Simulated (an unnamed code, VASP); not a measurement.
**B2Ru in two plane-wave programs**

One calculation is typed for both programs; each brings its own data sets. How far apart do they land? The structure shown comes from an earlier run, which isn't shown and may have moved the atoms alone.

Calculated with the unnamed code; plane waves, with VASP 6.6.1 beside it; LDA.

### 1. The structure

The structure is orthorhombic, space group Pmmn (No. 59). Conventional cell: a = 2.830 Å, b = 4.596 Å, c = 4.003 Å, α = 90.00°, β = 90.00°, γ = 90.00°. Nearest to B lie 3 B at 1.79 to 1.86 Å and 4 Ru at 2.14 to 2.25 Å. Nearest to Ru lie 8 B at 2.14 to 2.25 Å. Farther neighbours are not listed.

### 2. The unnamed code: elastic constants, LDA

The unnamed code runs on its default PAW (the set named soft_2) files.

Elastic constants are differences of stresses under small strains, so they test the stress and the mesh.

input.yaml reads:

```yaml
crystal:
  lattice:
    - [2.8297176403, 0.0, 0.0]
    - [0.0, 4.5961784452, 0.0]
    - [0.0, 0.0, 4.003431674]
  atoms:
    - { symbol: B, position: [0.0, 0.8048125287, 0.3631139731] }
    - { symbol: B, position: [0.0, 0.1951874713, 0.3631139731] }
    - { symbol: B, position: [0.5, 0.3048125287, 0.6368860269] }
    - { symbol: B, position: [0.5, 0.6951874713, 0.6368860269] }
    - { symbol: Ru, position: [0.0, 0.0, 0.848780728] }
    - { symbol: Ru, position: [0.5, 0.5, 0.151219272] }
kpoints:
  mp_grid: { grid: [10, 6, 8] }
hamiltonian:
  xc: lda
scf:
  occupations: { method: gaussian, width: 0.1 }
output:
  forces: true
  stress: true
  eigenvalues: true
basis:
  ecutwfc: 290.0
elastic:
  mode: relaxed_ion
  stencil: two_point
```

Launch:

```bash
> dft run input.yaml --threads 8 --pin off --max-ram 16384MiB --backend cpu --events-out ev --progress --plain --runs-dir out
```

Numbers of over 12 decimals in the logs are rounded to 6 here.

Output:

```text
Warning: basis.ecutwfc = 290 eV is below the records' recommended 420 eV, and the density's cutoff is lower with it unless basis.ecutrho_ratio is high enough to keep the records' density cutoff: compare with a run at a higher cutoff
Engine: dft, aarch64-unknown-linux-gnu
Pseudopotentials: kind: paw
Pseudopotential: B, paw, valence charge 3, recommended cutoff 420 eV (normal), B.paw
Pseudopotential: Ru, paw, valence charge 16, recommended cutoff 420 eV (normal), Ru.paw
Functional definition: SPW92
  exchange = slater_x
  correlation = pw_c
Crystal: 6 atoms, lattice volume = 52.068 Å³
Basis set: ecut = 290 eV, 593 PW (Γ)
Bands: 28, of which v1, the nominal top of the filled ones, is band 22 counted from 1 (21 counted from 0)
Symmetry: 8 space group operations
Space group: Pmmn (ITA 59), of the structure as read, at distance tolerance 3.7e-5 Å
k-points: 120 of 480
Non-local potential: B, projectors of the file, l = 0: 2, l = 1: 2, l = 2: 1
Non-local potential: Ru, projectors of the file, l = 0: 3, l = 1: 2, l = 2: 2, l = 3: 1
PAW form: soft (Blöchl's): semilocal exchange-correlation on the pseudo side does not see the compensation charge
PAW frozen core: B, regenerated for the run's functional, and the local potential with it (the file was generated under x = pbe(κ = 0.804, μ = 0.219515), c = pbe(β = 0.066725))
PAW frozen core: Ru, regenerated for the run's functional, and the local potential with it (the file was generated under x = pbe(κ = 0.804, μ = 0.219515), c = pbe(β = 0.066725))
PAW one-centre angular grid: B, 110 points (default); XC on 64 Gauss nodes
PAW one-centre angular grid: Ru, 590 points (default); XC on 64 Gauss nodes
Initial density: superposition of atomic densities (neutral atoms: chi_scale 0, normalization atom), corrected by the library's trained network
Initial wavefunctions: pseudopotential atomic-orbital guess
Functional: x = slater, c = lda
SCF iter   1: F=—  HF=-12116.602019 eV  |F-HF|=—  |Δ(HF+E_count)|=         —  Δρ=1.33e-2  dr2=3.06e-2  ethr=1.77e-3  ⟨swp⟩=5.4  Hψ=14002  notcnv=0
preconditioner: auto → Kerker (q_TF=auto, 2.653 Å⁻¹)  [metal: Δε(μ)=0.012 eV  Ē_g=8.589 eV  σ=0.100 eV  W_gap=0.07  n_scr=14 (ndim 8)  ℏωp=27.2 eV  f_vac=0.000  D(μ)=1.34/eV (n_scr^D=8)]
SCF iter   2: F=—  HF=-12116.594686 eV  |F-HF|=—  |Δ(HF+E_count)|=   7.33e-3  Δρ=6.69e-3  dr2=9.06e-3  ethr=6.95e-5  ⟨swp⟩=2.3  Hψ=6867  notcnv=0
SCF iter   3: F=—  HF=-12116.592610 eV  |F-HF|=—  |Δ(HF+E_count)|=   2.08e-3  Δρ=1.06e-3  dr2=8.96e-4  ethr=2.06e-5  ⟨swp⟩=2.2  Hψ=5725  notcnv=0
SCF iter   4: F=—  HF=-12116.592447 eV  |F-HF|=—  |Δ(HF+E_count)|=   1.63e-4  Δρ=1.49e-4  dr2=1.03e-5  ethr=2.04e-6  ⟨swp⟩=2.4  Hψ=4599  notcnv=0
SCF iter   5: F=—  HF=-12116.592446 eV  |F-HF|=—  |Δ(HF+E_count)|=   1.07e-6  Δρ=3.52e-5  dr2=1.10e-6  ethr=2.34e-8  ⟨swp⟩=2.5  Hψ=5402  notcnv=0
SCF iter   6: F=—  HF=-12116.592446 eV  |F-HF|=—  |Δ(HF+E_count)|=   3.01e-7  Δρ=8.84e-6  dr2=3.95e-8  ethr=2.49e-9  ⟨swp⟩=2.4  Hψ=4735  notcnv=0
SCF iter   7: F=—  HF=-12116.592446 eV  |F-HF|=—  |Δ(HF+E_count)|=   4.91e-9  Δρ=1.74e-6  dr2=1.16e-9  ethr=8.99e-11  ⟨swp⟩=2.4  Hψ=4912  notcnv=0
SCF iter   8: F=—  HF=-12116.592446 eV  |F-HF|=—  |Δ(HF+E_count)|=  3.64e-11  Δρ=4.24e-7  dr2=8.75e-11  ethr=2.64e-12  ⟨swp⟩=2.5  Hψ=5080  notcnv=0
SCF iter   9: F=—  HF=-12116.592446 eV  |F-HF|=—  |Δ(HF+E_count)|=  1.82e-11  Δρ=1.06e-7  dr2=2.65e-12  ethr=1.99e-13 (applied; sched 1.00e-12)  ⟨swp⟩=2.8  Hψ=5990  notcnv=0  defer=97
SCF iter  10: F=—  HF=-12116.592446 eV  |F-HF|=—  |Δ(HF+E_count)|=  3.64e-12  Δρ=2.45e-8  dr2=1.46e-13  ethr=6.02e-15 (applied; sched 1.00e-12)  ⟨swp⟩=2.0  Hψ=5573  notcnv=0  defer=162
[...]
SCF 1 converged in 11 iterations: F = -12116.592446 eV  dr2 = 4.21e-15
  greatest PAW one-centre occupation: 1.005 electrons in one spin orbital (limit 2), on the Ru atom at site 5 (counted from 0), in its partial waves of l = 0
relax step   1: F+E_penalty+E_count = -12116.59244573 eV  Δ(F+E_penalty+E_count) = +0.000e0 eV  max|allowed force component| = 1.075e-3 eV/Å  Δτ_max = 0.0000 Å  (11 SCF iters, accepted)
Initial density: handed on by an earlier stage of this run
Initial wavefunctions: pseudopotential atomic-orbital guess (no wavefunctions were taken with the density)
[...]
preconditioner: auto → Kerker (q_TF=auto, 2.653 Å⁻¹)  [metal: Δε(μ)=0.011 eV  Ē_g=8.574 eV  σ=0.100 eV  W_gap=0.06  n_scr=14 (ndim 8)  ℏωp=27.2 eV  f_vac=0.000  D(μ)=1.33/eV (n_scr^D=8)]
[...]
SCF 64 converged in 9 iterations: F = -12116.591945 eV  dr2 = 2.13e-20
relax step   3: F+E_penalty+E_count = -12116.59194501 eV  Δ(F+E_penalty+E_count) = -9.386e-10 eV  max|allowed force component| = 1.314e-5 eV/Å  Δτ_max = 0.0000 Å  (9 SCF iters, accepted)
[...]
SCF iter   1: F=—  HF=-12116.591945 eV  |F-HF|=—  |Δ(HF+E_count)|=         —  Δρ=4.51e-11  dr2=4.60e-19  ethr=1.00e-12  ⟨swp⟩=2.5  Hψ=20798  notcnv=0
iter 2 did not close the SCF: its close was put off for the readings that it lacked (scf_convergence_deferred on its scf_iter line)
[...]
E_xc         = -512.452216
  E_vxc        = -637.263871  (∫ρ·V_xc dr)
  E_paw        = -6971.356135  (= ΣΔE_a)
  E_vpaw       = -459.926470  (= ΣTr[D̂ρ^β])
  E_aug_tail   = -0.002267  (compensation charges beyond the density's cutoff)
  E_ewald      = -4407.416831
  E_core_change = 1.326707  (= ΣΔE_core)
  E_smearing   = -0.006649  (= −TS)
  E_closure    = -0.000000  (closes the sum)
  Σ components = -12116.592446   (vs F -12116.592446, Δ=0.00e0)
--- Forces (eV/Å), atoms counted from 1 ---
  atom   1  B      0.00000000    -0.00003391     0.00001905
  atom   2  B      0.00000000     0.00003391     0.00001905
  atom   3  B      0.00000000    -0.00003391    -0.00001905
  atom   4  B      0.00000000     0.00003391    -0.00001905
  atom   5  Ru     0.00000000     0.00000000    -0.00001254
  atom   6  Ru     0.00000000     0.00000000     0.00001254
  max |Σ_I F_I| component: 1.73e-18 eV/Å
--- Stress (GPa, compression-positive) ---
       -0.018796       0.000000       0.000000
        0.000000       0.004349       0.000000
        0.000000       0.000000      -0.004769
  P = ⅓ Tr σ = -0.0064 GPa (-0.064 kbar)
--- Band table (eV; the first three rows and the last of 120) ---
  k-point 0: bands = [... 18 lower, 15.0108, 15.9074, 16.3091, 16.9382, 18.1614, 20.0116, 22.2402, 22.3863, ... 2 higher]
  k-point 1: bands = [... 18 lower, 14.8763, 16.0222, 16.3554, 16.8028, 18.5110, 19.7790, 22.2871, 22.3060, ... 2 higher]
  k-point 2: bands = [... 18 lower, 14.4339, 16.0630, 16.3335, 16.4328, 18.9357, 19.4054, 21.0365, 22.3304, ... 2 higher]
  k-point 119: bands = [... 18 lower, 14.8821, 14.8821, 15.6264, 15.6264, 19.1293, 19.1293, 19.2366, 19.2366, ... 2 higher]
--- Elastic constants: 6 strain directions × 2 members + reference (group order 8) ---
  dense FFT box of the reference and of every strained cell: 16×27×24
  strains applied: 11, 22, 33, 23, 13, 12; error gains: componentwise 1.00 (the most a stress slope's error grows in a printed constant), spectral 1.00 (1 for all six strains in a standard setting)
  reference relaxed by the batch: 3 steps; max|allowed force component| 1.07e-3 eV/Å at the deck's positions, 3.39e-5 at the last accepted step, 3.39e-5 by the solve of record
  largest displacement 3.8e-5 Å; the constants are those of the deck's cell at these positions:
  atoms:
    - { symbol: B, position: [0, 0.804812, 0.363117] }
    - { symbol: B, position: [0, 0.195188, 0.363117] }
    - { symbol: B, position: [0.5, 0.304812, 0.636883] }
    - { symbol: B, position: [0.5, 0.695188, 0.636883] }
    - { symbol: Ru, position: [0, 0.0, 0.848790] }
    - { symbol: Ru, position: [0.5, 0.5, 0.151210] }
  C = ∂σ_k/∂η_j (tension-positive GPa; Voigt order 11 22 33 23 13 12):
       503.580    202.137    134.462      0.000      0.000      0.000
       203.261    565.913    159.210      0.000      0.000      0.000
       132.871    160.047    757.745      0.000      0.000      0.000
         0.000      0.000      0.000    216.411      0.000      0.000
         0.000      0.000      0.000      0.000     92.179      0.000
         0.000      0.000      0.000      0.000      0.000    183.449
  reference stress σ⁰ (GPa):      0.019     -0.004      0.005     -0.000     -0.000     -0.000
  C* (energy form; C + prestress term) asymmetry max|C*_kj − C*_jk| = 1.605e0 GPa — a small one proves nothing (zero by symmetry where the batch's group is 432, −43m or m−3m); a large one is finite-difference/SCF noise where every solve meets its electron count
  moduli (Voigt/Reuss/Hill, GPa): K = 313.25/308.20/310.72   G = 187.16/163.32/175.24   E = 442.53   ν = 0.263
  mechanically stable: yes (min eigenvalue of sym C = 92.18 GPa)
  strain η (Voigt 11):  stress-route row diagonal C_11 = 503.58 GPa, energy-path curvature d²(F+E_count+ΔE)/dδ²/Ω₀ = 498.68 GPa
         δ    σ_11 (GPa)             F (eV)   n_scf  n_hpsi   n_pw
    -2.000e-3      -0.9976      -12116.5933119       6   39807    608   relax 4 steps, max|allowed force component| 2.73e-5 eV/Å
     2.000e-3       1.0167      -12116.5923307       6   39897    612   relax 3 steps, max|allowed force component| 3.58e-6 eV/Å
  strain η (Voigt 22):  stress-route row diagonal C_22 = 565.91 GPa, energy-path curvature d²(F+E_count+ΔE)/dδ²/Ω₀ = 563.30 GPa
         δ    σ_22 (GPa)             F (eV)   n_scf  n_hpsi   n_pw
    -2.000e-3      -1.1417      -12116.5928825       6   39868    604   relax 5 steps, max|allowed force component| 1.82e-5 eV/Å
     2.000e-3       1.1219      -12116.5920771       6   39892    614   relax 3 steps, max|allowed force component| 1.26e-5 eV/Å
  strain η (Voigt 33):  stress-route row diagonal C_33 = 757.74 GPa, energy-path curvature d²(F+E_count+ΔE)/dδ²/Ω₀ = 778.78 GPa
         δ    σ_33 (GPa)             F (eV)   n_scf  n_hpsi   n_pw
    -2.000e-3      -1.5227      -12116.5933594       6   39768    600   relax 4 steps, max|allowed force component| 1.92e-5 eV/Å
     2.000e-3       1.5083      -12116.5898401       6   39804    608   relax 3 steps, max|allowed force component| 2.14e-6 eV/Å
  strain η (Voigt 23):  stress-route row diagonal C_44 = 216.41 GPa, energy-path curvature d²(F+E_count+ΔE)/dδ²/Ω₀ = 218.84 GPa
         δ    σ_23 (GPa)             F (eV)   n_scf  n_hpsi   n_pw
    -2.000e-3      -0.4328      -12116.5927015       6   51721    606   relax 6 steps, max|allowed force component| 7.56e-7 eV/Å
     2.000e-3       0.4328      -12116.5927015       6   51693    606   relax 5 steps, max|allowed force component| 1.34e-5 eV/Å
  strain η (Voigt 13):  stress-route row diagonal C_55 = 92.18 GPa, energy-path curvature d²(F+E_count+ΔE)/dδ²/Ω₀ = 89.40 GPa
         δ    σ_13 (GPa)             F (eV)   n_scf  n_hpsi   n_pw
    -2.000e-3      -0.1844      -12116.5918478       6   56239    608   relax 5 steps, max|allowed force component| 8.33e-6 eV/Å
     2.000e-3       0.1844      -12116.5918478       6   56150    608   relax 5 steps, max|allowed force component| 3.63e-6 eV/Å
  strain η (Voigt 12):  stress-route row diagonal C_66 = 183.45 GPa, energy-path curvature d²(F+E_count+ΔE)/dδ²/Ω₀ = 188.55 GPa
         δ    σ_12 (GPa)             F (eV)   n_scf  n_hpsi   n_pw
    -2.000e-3      -0.3669      -12116.5919450       6   53171    608   relax 3 steps, max|allowed force component| 1.36e-5 eV/Å
     2.000e-3       0.3669      -12116.5919450       6   53138    608   relax 3 steps, max|allowed force component| 1.31e-5 eV/Å
[key lines of the parts left out:]
SCF converged after 14 iterations
Free energy (F): -12116.592446 eV
Fermi energy:    18.169772 eV
```

It took 62 s on 8 threads of Arm Neoverse V1, shared host; peak memory 0.5 GiB.

[end of part 1 of 2]

[Lines on the potential files, build, host, timing and source positions are cut from VASP's logs without a mark.]

[Logs are printed without paths, hosts, clocks, repeated set-up lines and the standing remarks that a program may print on its own settings, such as how far it seeks lower states.]

[Hosts, paths, dates, database ids (printed as entryN), source tags and the programs' standing remarks are cut or masked in the printed files.]

[VASP runs that did not converge can be left out without a line of their own.]
